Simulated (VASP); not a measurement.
# HCl: band edges, masses and strain, part 9 of 10

Aim: the gap of HCl, the masses at its band edges and their response to strain. The start is a computed cell from the Materials Project.

VASP 6.6.1, plane waves and PAW; the level of theory is named at each step.

So far, least gap on mesh and path (eV): step 3 (bands on a dense mesh, PBEsol) 5.08; step 5 (bands with spin-orbit coupling, PBEsol, spin-orbit coupling) 5.06; step 8 (bands on the mesh of the strain series, PBEsol) 5.08; step 10 (bands of the strained cell, strain hydrostatic -0.5 %, PBEsol) 5.07; step 18 (bands of the strained cell, PBEsol) 5.08.

## Step 22: Bands of the strained cell

Level of this step: PBEsol; plane waves and PAW (H, Cl) (VASP).

INCAR reads:

```
SYSTEM = HCl
PREC = Accurate
ENCUT = 400
EDIFF = 1E-06
NELM = 100
ISMEAR = 0
SIGMA = 0.02
LREAL = .FALSE.
ALGO = Normal
GGA = PS
NBANDS = 16
LORBIT = 11
LWAVE = .FALSE.
LCHARG = .FALSE.
KPAR = 4
ISIF = 2
```

POSCAR reads:

```
HCl
1.0
   -2.1253690000      2.8741810000      2.1610444800
    2.1253690000     -2.8741810000      2.1610444800
    2.1253690000      2.8741810000     -2.1610444800
H Cl
1 1
Direct
    0.6846892533      0.6846892533      0.0000000000
    0.9833107467      0.9833107467      0.0000000000
```

KPOINTS reads:

```
Automatic mesh
0
Gamma
10 10 10
0 0 0
```

KPOINTS_OPT reads:

```
Line mode
16
Line-mode
Reciprocal
  0.00000000   0.00000000   0.00000000 GAMMA
  0.38670376  -0.38670376  -0.38670376 X

  0.38670376  -0.38670376  -0.38670376 X
  0.27803533  -0.49537219  -0.27803533 L

  0.27803533  -0.49537219  -0.27803533 L
  0.00000000  -0.50000000   0.00000000 T

  0.00000000  -0.50000000   0.00000000 T
 -0.25000000  -0.25000000  -0.25000000 W

 -0.25000000  -0.25000000  -0.25000000 W
  0.00000000   0.00000000  -0.50000000 R

  0.00000000   0.00000000  -0.50000000 R
 -0.38670376   0.38670376  -0.61329624 X1

 -0.38670376   0.38670376  -0.61329624 X1
 -0.50000000   0.50000000  -0.50000000 Z

 -0.50000000   0.50000000  -0.50000000 Z
  0.00000000   0.00000000   0.00000000 GAMMA

  0.00000000   0.00000000   0.00000000 GAMMA
 -0.39133157  -0.39133157   0.39133157 Y

 -0.39133157  -0.39133157   0.39133157 Y
 -0.50000000   0.00000000   0.00000000 S

 -0.50000000   0.00000000   0.00000000 S
 -0.25000000  -0.25000000  -0.25000000 W

 -0.27803533  -0.50462781   0.27803533 L1
 -0.39133157  -0.39133157   0.39133157 Y

 -0.60866843   0.39133157  -0.39133157 Y1
 -0.50000000   0.50000000  -0.50000000 Z
```

PAW data sets: H and Cl (PBE family, release 64).

On the command line:

```bash
> mpirun -np 4 vasp_std
```

The log of the run:

```text
[... set-up lines as in an earlier step ...]
 entering main loop
       N       E                     dE             d eps       ncg     rms          rms(c)
DAV:   1     0.210213741338E+02    0.21021E+02   -0.25215E+03  5472   0.308E+02
DAV:   2    -0.504078945321E+01   -0.26062E+02   -0.24911E+02  7528   0.779E+01
DAV:   3    -0.632035693168E+01   -0.12796E+01   -0.12778E+01  6640   0.161E+01
DAV:   4    -0.632609046059E+01   -0.57335E-02   -0.57334E-02  7304   0.134E+00
[...]
DAV:  10    -0.616042841671E+01   -0.13081E-03   -0.14893E-04  6504   0.475E-02    0.120E-02
DAV:  11    -0.616044272147E+01   -0.14305E-04   -0.13776E-05  7632   0.171E-02    0.200E-02
DAV:  12    -0.616044323832E+01   -0.51684E-06   -0.29364E-07  6408   0.269E-03
   1 F= -.61604432E+01 E0= -.61604432E+01  d E =-.501433E-24
 Start KPOINTS_OPT (optional k-point list driver)
k-point batch [1-171\208]
       N       E                     dE             ncg
DAV:   1    -0.723861106090E+04   -0.42444E+05     5488
DAV:   2    -0.114142372606E+05   -0.41756E+04     7560
DAV:   3    -0.116254214166E+05   -0.21118E+03     6896
DAV:   4    -0.116263365031E+05   -0.91509E+00     7200
DAV:   5    -0.116263438317E+05   -0.73287E-02     6984
DAV:   6    -0.116263439244E+05   -0.92614E-04     7232
DAV:   7    -0.116263439257E+05   -0.13250E-05     5864
DAV:   8    -0.116263439258E+05   -0.11192E-06     5600
k-point batch [172-208\208]
       N       E                     dE             ncg
DAV:   1     0.258986607787E+05   -0.11081E+05     1200
DAV:   2     0.250736808865E+05   -0.82498E+03     1672
DAV:   3     0.250355807362E+05   -0.38100E+02     1424
DAV:   4     0.250354301884E+05   -0.15055E+00     1576
DAV:   5     0.250354290202E+05   -0.11683E-02     1448
DAV:   6     0.250354290063E+05   -0.13818E-04     1568
DAV:   7     0.250354290062E+05   -0.17921E-06     1208
```

Wall time 30 s (4 MPI ranks of AMD EPYC 7R43, shared host); peak memory 0.91 GiB.

OUTCAR, selected parts (step 22):

```text
  Total       -0.0848279     -0.1741423      0.0048153      0.0000000      0.0000000      0.0000000
  in kB       -2.5738147     -5.2837552      0.1461053      0.0000000      0.0000000      0.0000000
  external PRESSURE =      -2.5704882 kB  Pullay stress =       0.0000000 kB

 POSITION                                       TOTAL-FORCE (eV/Angst)
 -----------------------------------------------------------------------------------
      0.00000      0.00000      2.95929        -0.000000     -0.000000      0.000043
      0.00000      0.00000      4.24996         0.000000      0.000000     -0.000043
 -----------------------------------------------------------------------------------
    total drift:                               -0.000003     -0.000003      0.000625

  FREE ENERGIE OF THE ION-ELECTRON SYSTEM (eV)
  ---------------------------------------------------
  free  energy   TOTEN  =        -6.1604432383 eV

  energy  without entropy=       -6.1604432383  energy(sigma->0) =       -6.16044324

[... 2 parts as in an earlier step ...]

[... 1 further part left out ...]
[key lines of the parts left out:]
E-fermi :  -3.7110
```

The run ends at a pressure of -0.26 GPa.

## Step 23: Strained cell, atoms relaxed

Edit INCAR of step 22 so:

```diff
@@ -10,3 +10,3 @@
 GGA = PS
-NBANDS = 16
+NBANDS = 10
 LORBIT = 11
@@ -15,2 +15,5 @@
 KPAR = 4
+IBRION = 2
+NSW = 30
 ISIF = 2
+EDIFFG = -0.003
```

POSCAR reads:

```
HCl
1.0
   -2.1253690000      2.8741810000      2.1827635200
    2.1253690000     -2.8741810000      2.1827635200
    2.1253690000      2.8741810000     -2.1827635200
H Cl
1 1
Direct
    0.6854374480      0.6854374480      0.0000000000
    0.9825625520      0.9825625520      0.0000000000
```

KPOINTS is that of step 22.

On the command line:

```bash
> mpirun -np 4 vasp_std
```

The log of the run:

```text
[... set-up lines as in an earlier step ...]
 entering main loop
       N       E                     dE             d eps       ncg     rms          rms(c)
DAV:   1     0.244394946127E+02    0.24439E+02   -0.26779E+03  3420   0.493E+02
DAV:   2    -0.461678363811E+01   -0.29056E+02   -0.28163E+02  4428   0.102E+02
DAV:   3    -0.631226344740E+01   -0.16955E+01   -0.16936E+01  4082   0.262E+01
DAV:   4    -0.632411905660E+01   -0.11856E-01   -0.11853E-01  4364   0.260E+00
[...]
DAV:  11    -0.616052523482E+01   -0.98759E-05   -0.87117E-06  4446   0.182E-02    0.258E-02
DAV:  12    -0.616052818760E+01   -0.29528E-05   -0.25172E-06  3798   0.103E-02    0.438E-03
DAV:  13    -0.616052846363E+01   -0.27603E-06   -0.50474E-07  3990   0.411E-03
   1 F= -.61605285E+01 E0= -.61605285E+01  d E =-.616053E+01
[...]
N       E                     dE             d eps       ncg     rms          rms(c)
DAV:   1    -0.615879582224E+01    0.17324E-02   -0.21510E-01  3424   0.271E+00    0.459E-01
DAV:   2    -0.615926869560E+01   -0.47287E-03   -0.78586E-03  3614   0.719E-01    0.975E-02
DAV:   3    -0.615917410275E+01    0.94593E-04   -0.26038E-04  4128   0.112E-01    0.552E-02
DAV:   4    -0.615916426377E+01    0.98390E-05   -0.10070E-04  3800   0.655E-02    0.202E-02
DAV:   5    -0.615916458109E+01   -0.31732E-06   -0.14758E-05  3782   0.241E-02    0.194E-02
DAV:   6    -0.615916475803E+01   -0.17694E-06   -0.89773E-07  2174   0.746E-03
   2 F= -.61591648E+01 E0= -.61591648E+01  d E =0.136371E-02
 trial-energy change:    0.001364  1 .order    0.001442   -0.003338    0.006222
 step:   0.3605(harm=  0.3492)  dis= 0.00323  next Energy=    -6.161134 (dE=-0.605E-03)
[...]
N       E                     dE             d eps       ncg     rms          rms(c)
DAV:   1    -0.616099578909E+01   -0.18312E-02   -0.88549E-02  3426   0.175E+00    0.282E-01
DAV:   2    -0.616118015716E+01   -0.18437E-03   -0.31802E-03  3588   0.457E-01    0.637E-02
DAV:   3    -0.616114048683E+01    0.39670E-04   -0.10934E-04  4118   0.722E-02    0.358E-02
DAV:   4    -0.616113477783E+01    0.57090E-05   -0.40697E-05  3798   0.417E-02    0.133E-02
DAV:   5    -0.616113444323E+01    0.33461E-06   -0.58174E-06  3734   0.151E-02
   3 F= -.61611344E+01 E0= -.61611344E+01  d E =-.605980E-03
[...]
reached required accuracy - stopping structural energy minimisation
```

Elapsed: 21 s, on 4 MPI ranks; peak memory 0.61 GiB; 82 s of CPU time.

OUTCAR, selected parts (step 23):

```text
  Total       -0.0922139     -0.1842380     -0.0061161      0.0000000      0.0000000      0.0000000
  in kB       -2.7700777     -5.5344532     -0.1837245      0.0000000      0.0000000      0.0000000
  external PRESSURE =      -2.8294184 kB  Pullay stress =       0.0000000 kB

 POSITION                                       TOTAL-FORCE (eV/Angst)
 -----------------------------------------------------------------------------------
      0.00000      0.00000      2.99553        -0.000000      0.000000      0.000037
      0.00000      0.00000      4.28617         0.000000     -0.000000     -0.000037
 -----------------------------------------------------------------------------------
    total drift:                               -0.000002     -0.000002     -0.000403

  FREE ENERGIE OF THE ION-ELECTRON SYSTEM (eV)
  ---------------------------------------------------
  free  energy   TOTEN  =        -6.1611344432 eV

  energy  without entropy=       -6.1611344432  energy(sigma->0) =       -6.16113444

[... 2 parts as in an earlier step ...]

[... 2 further parts left out ...]
[key lines of the parts left out:]
E-fermi :  -3.7439
```

The relaxation ends 0.3 meV an atom lower, with a largest force of 3.7e-5 eV/Å.

## Step 24: Bands of the strained cell

Edit INCAR of step 23 so:

```diff
@@ -10,3 +10,3 @@
 GGA = PS
-NBANDS = 10
+NBANDS = 16
 LORBIT = 11
@@ -15,5 +15,2 @@
 KPAR = 4
-IBRION = 2
-NSW = 30
 ISIF = 2
-EDIFFG = -0.003
```

POSCAR reads:

```
HCl
1.0
   -2.1253690000      2.8741810000      2.1827635200
    2.1253690000     -2.8741810000      2.1827635200
    2.1253690000      2.8741810000     -2.1827635200
H Cl
1 1
Direct
    0.6861784482      0.6861784482      0.0000000000
    0.9818215518      0.9818215518      0.0000000000
```

KPOINTS is that of step 23.

Edit KPOINTS_OPT of step 22 so:

```diff
@@ -8,5 +8,5 @@
   0.38670376  -0.38670376  -0.38670376 X
-  0.27803533  -0.49537219  -0.27803533 L
+  0.28089045  -0.49251708  -0.28089045 L
 
-  0.27803533  -0.49537219  -0.27803533 L
+  0.28089045  -0.49251708  -0.28089045 L
   0.00000000  -0.50000000   0.00000000 T
@@ -29,5 +29,5 @@
   0.00000000   0.00000000   0.00000000 GAMMA
- -0.39133157  -0.39133157   0.39133157 Y
+ -0.39418668  -0.39418668   0.39418668 Y
 
- -0.39133157  -0.39133157   0.39133157 Y
+ -0.39418668  -0.39418668   0.39418668 Y
  -0.50000000   0.00000000   0.00000000 S
@@ -37,6 +37,6 @@
 
- -0.27803533  -0.50462781   0.27803533 L1
- -0.39133157  -0.39133157   0.39133157 Y
+ -0.28089045  -0.50748292   0.28089045 L1
+ -0.39418668  -0.39418668   0.39418668 Y
 
- -0.60866843   0.39133157  -0.39133157 Y1
+ -0.60581332   0.39418668  -0.39418668 Y1
  -0.50000000   0.50000000  -0.50000000 Z
```

On the command line:

```bash
> mpirun -np 4 vasp_std
```

The log of the run:

```text
[... set-up lines as in an earlier step ...]
 entering main loop
       N       E                     dE             d eps       ncg     rms          rms(c)
DAV:   1     0.214855214761E+02    0.21486E+02   -0.25149E+03  5488   0.306E+02
DAV:   2    -0.497120564513E+01   -0.26457E+02   -0.25293E+02  7456   0.781E+01
DAV:   3    -0.632088701597E+01   -0.13497E+01   -0.13478E+01  6688   0.165E+01
DAV:   4    -0.632716041062E+01   -0.62734E-02   -0.62732E-02  7272   0.139E+00
[...]
DAV:  10    -0.616111801021E+01   -0.13996E-03   -0.15824E-04  6520   0.490E-02    0.118E-02
DAV:  11    -0.616113143534E+01   -0.13425E-04   -0.13149E-05  7576   0.168E-02    0.199E-02
DAV:  12    -0.616113208782E+01   -0.65248E-06   -0.33747E-07  6512   0.287E-03
   1 F= -.61611321E+01 E0= -.61611321E+01  d E =-.181233E-15
 Start KPOINTS_OPT (optional k-point list driver)
k-point batch [1-171\208]
       N       E                     dE             ncg
DAV:   1    -0.719945946884E+04   -0.42396E+05     5472
DAV:   2    -0.114512474882E+05   -0.42518E+04     7488
DAV:   3    -0.116701587482E+05   -0.21891E+03     6784
DAV:   4    -0.116711125160E+05   -0.95377E+00     7192
DAV:   5    -0.116711204189E+05   -0.79029E-02     6968
DAV:   6    -0.116711205225E+05   -0.10360E-03     7224
DAV:   7    -0.116711205240E+05   -0.15607E-05     5816
DAV:   8    -0.116711205242E+05   -0.12175E-06     5632
k-point batch [172-208\208]
       N       E                     dE             ncg
DAV:   1     0.259227118012E+05   -0.11079E+05     1192
DAV:   2     0.250966402408E+05   -0.82607E+03     1632
DAV:   3     0.250565665912E+05   -0.40074E+02     1488
DAV:   4     0.250564047603E+05   -0.16183E+00     1520
DAV:   5     0.250564035377E+05   -0.12226E-02     1520
DAV:   6     0.250564035232E+05   -0.14502E-04     1568
DAV:   7     0.250564035230E+05   -0.19238E-06     1160
```

Elapsed: 29 s, on 4 MPI ranks; peak memory 0.87 GiB.

From OUTCAR (step 24):

```text
  Total       -0.0863325     -0.1779618      0.0001662      0.0000000      0.0000000      0.0000000
  in kB       -2.5934003     -5.3459188      0.0049935      0.0000000      0.0000000      0.0000000
  external PRESSURE =      -2.6447752 kB  Pullay stress =       0.0000000 kB

 POSITION                                       TOTAL-FORCE (eV/Angst)
 -----------------------------------------------------------------------------------
      0.00000      0.00000      2.99553        -0.000000     -0.000000      0.000113
      0.00000      0.00000      4.28617         0.000000      0.000000     -0.000113
 -----------------------------------------------------------------------------------
    total drift:                               -0.000003     -0.000003      0.000470

  FREE ENERGIE OF THE ION-ELECTRON SYSTEM (eV)
  ---------------------------------------------------
  free  energy   TOTEN  =        -6.1611320878 eV

  energy  without entropy=       -6.1611320878  energy(sigma->0) =       -6.16113209

[... 2 parts as in an earlier step ...]

[... 1 further part left out ...]
[key lines of the parts left out:]
E-fermi :  -3.7805
```

Electronic bands along the path, in eV, zero at the valence-band top; v1 is the highest filled band, c1 the lowest empty one:

| point | v3 | v2 | v1 | c1 | c2 | c3 | c4 |
| --- | --- | --- | --- | --- | --- | --- | --- |
| Γ | -3.72 | -0.01 | 0.00 | 5.09 | 8.79 | 11.81 | 12.76 |
| 0.47 of the way | -3.77 | -0.58 | -0.25 | 5.83 | 9.15 | 11.22 | 12.38 |
| X | -3.94 | -0.83 | -0.58 | 5.74 | 9.76 | 11.46 | 13.15 |
| 0.47 of the way | -3.99 | -0.81 | -0.57 | 5.93 | 9.78 | 11.31 | 12.56 |
| L | -4.13 | -0.74 | -0.52 | 6.55 | 9.79 | 10.91 | 11.76 |
| 0.47 of the way | -4.28 | -0.58 | -0.50 | 7.85 | 8.98 | 10.11 | 11.92 |
| T | -4.36 | -0.60 | -0.37 | 8.34 | 9.00 | 9.71 | 11.44 |
| 0.47 of the way | -4.35 | -0.62 | -0.39 | 8.69 | 8.94 | 9.95 | 11.23 |
| W | -4.35 | -0.64 | -0.42 | 8.90 | 9.27 | 10.39 | 10.79 |
| 0.47 of the way | -4.12 | -0.89 | -0.22 | 7.14 | 9.72 | 10.76 | 10.92 |
| R | -3.82 | -1.06 | -0.10 | 5.84 | 10.45 | 10.63 | 11.42 |
| 0.47 of the way | -3.86 | -0.96 | -0.33 | 5.89 | 10.09 | 10.81 | 11.93 |
| X1 | -3.94 | -0.83 | -0.58 | 5.74 | 9.76 | 11.46 | 13.15 |
| 0.53 of the way | -3.97 | -0.93 | -0.44 | 5.61 | 9.47 | 11.74 | 13.94 |
| Z | -3.98 | -0.96 | -0.39 | 5.57 | 9.34 | 11.84 | 14.55 |
| 0.53 of the way | -3.84 | -0.53 | -0.18 | 5.72 | 8.83 | 12.39 | 12.50 |
| Γ | -3.72 | -0.01 | 0.00 | 5.09 | 8.79 | 11.81 | 12.76 |
| 0.47 of the way | -4.27 | -0.26 | -0.07 | 7.21 | 9.36 | 10.63 | 12.09 |
| Y | -4.17 | -0.85 | -0.33 | 6.39 | 9.64 | 11.31 | 12.49 |
| 0.53 of the way | -4.36 | -0.58 | -0.21 | 7.78 | 9.18 | 10.88 | 11.86 |
| S | -4.42 | -0.42 | -0.14 | 8.44 | 8.80 | 10.53 | 11.54 |
| 0.47 of the way | -4.39 | -0.42 | -0.38 | 8.82 | 9.15 | 9.94 | 11.12 |
| W | -4.35 | -0.64 | -0.42 | 8.90 | 9.27 | 10.39 | 10.79 |
| jump to L1 | -4.13 | -0.74 | -0.52 | 6.55 | 9.79 | 10.91 | 11.76 |
| 0.47 of the way | -4.16 | -0.81 | -0.39 | 6.44 | 9.76 | 11.18 | 11.94 |
| Y | -4.17 | -0.85 | -0.33 | 6.39 | 9.64 | 11.31 | 12.49 |

Of the projections kept (H, Cl), the largest for each band there; the rest of the weight can lie on other orbitals:

| point | v3 | v2 | v1 | c1 | c2 | c3 | c4 |
| --- | --- | --- | --- | --- | --- | --- | --- |
| Γ | Cl 0.74 | Cl 0.99 | Cl 0.99 | Cl 0.72 | H 0.62 | H 0.94 | - |
| X | Cl 0.74 | Cl 0.99 | Cl 0.99 | Cl 0.51 | Cl 0.96 | Cl 0.99 | Cl 0.64 |
| L | Cl 0.73 | Cl 0.99 | Cl 0.99 | Cl 0.55 | Cl 0.87 | Cl 0.94 | Cl 0.74 |
| T | Cl 0.73 | Cl 0.99 | Cl 0.99 | Cl 0.59 | Cl 0.63 | H 0.92 | Cl 0.58 |
| W | Cl 0.73 | Cl 0.99 | Cl 0.99 | Cl 0.66 | Cl 0.84 | Cl 0.88 | H 0.91 |
| R | Cl 0.74 | Cl 0.99 | Cl 0.99 | Cl 0.56 | Cl 0.99 | H 0.62 | H 0.84 |

The electronic bands as a text plot (rows in eV, shown from -4.4 to 11.1 only; labels by their first letter):

```
   10.8 |    ++   +     ++++++++++            +++++ +++++ +++
   10.1 |      +   ++  ++++ ++ ++++              ++      +++++
    9.5 |    ++ ++++ ++  +++       +++++       ++  +++    +++ +++
    8.8 |++++       +++++++             +++++++       +++++++
    8.2 |           +++                         ++    +++
    7.5 |          +       +                      +  +
    6.9 |                   +                  +    +
    6.2 |    ++  ++          +                +    +         +++
    5.6 | +++  ++             +++++++++++++  +                  +
    5.0 |+                                 ++
    4.3 |
    3.7 |
    3.0 |
    2.4 |
    1.7 |
    1.1 |
    0.4 |
   -0.2 |*****    * ************** ******************************
   -0.9 |   *****************************        *****     ******
   -1.5 |
   -2.2 |
   -2.8 |
   -3.5 |****                             ***
   -4.1 |    *****************************   ********************
         Γ      X L   T  W    R   X  Z      Γ      Y    S  W|LY|Z
```

The path shows a direct gap of 5.09 eV (valence top at Γ, conduction bottom at Γ).

## Step 25: Deformation of the gap

This step: gap under strain, PBEsol; plane waves and PAW (VASP 6.6.1).

The slopes are differences of the gaps above.

This step runs nothing: it gathers the runs above.

Linear strain along the axis, or along all three; slopes differ where strain splits an edge or moves it to another point. Gap under strain:

| strain | gap at -0.5 % (eV) | gap unstrained (eV) | gap at +0.5 % (eV) | slope under compression (eV per unit strain) | slope under tension (eV per unit strain) |
| --- | --- | --- | --- | --- | --- |
| hydrostatic | 5.068 | 5.084 | 5.1 | 3.2 | 3.2 |
| along x | 5.074 | 5.084 | 5.094 | 2 | 1.96 |
| along y | 5.082 | 5.084 | 5.086 | 0.42 | 0.42 |
| along z | 5.081 | 5.084 | 5.088 | 0.72 | 0.76 |

(Part 9 of 10 ends here.)

[Lines on the potential files, build, host, timing and source positions are cut from VASP's logs without a mark.]

[Logs are printed without paths, hosts, clocks, repeated set-up lines and the standing remarks that a program may print on its own settings, such as how far it seeks lower states.]

[Hosts, paths, dates, database ids (printed as entryN), source tags and the programs' standing remarks are cut or masked in the printed files.]

[In band tables of VASP the shares of atoms and orbitals are scaled to a sum of 1 inside the atoms' spheres.]
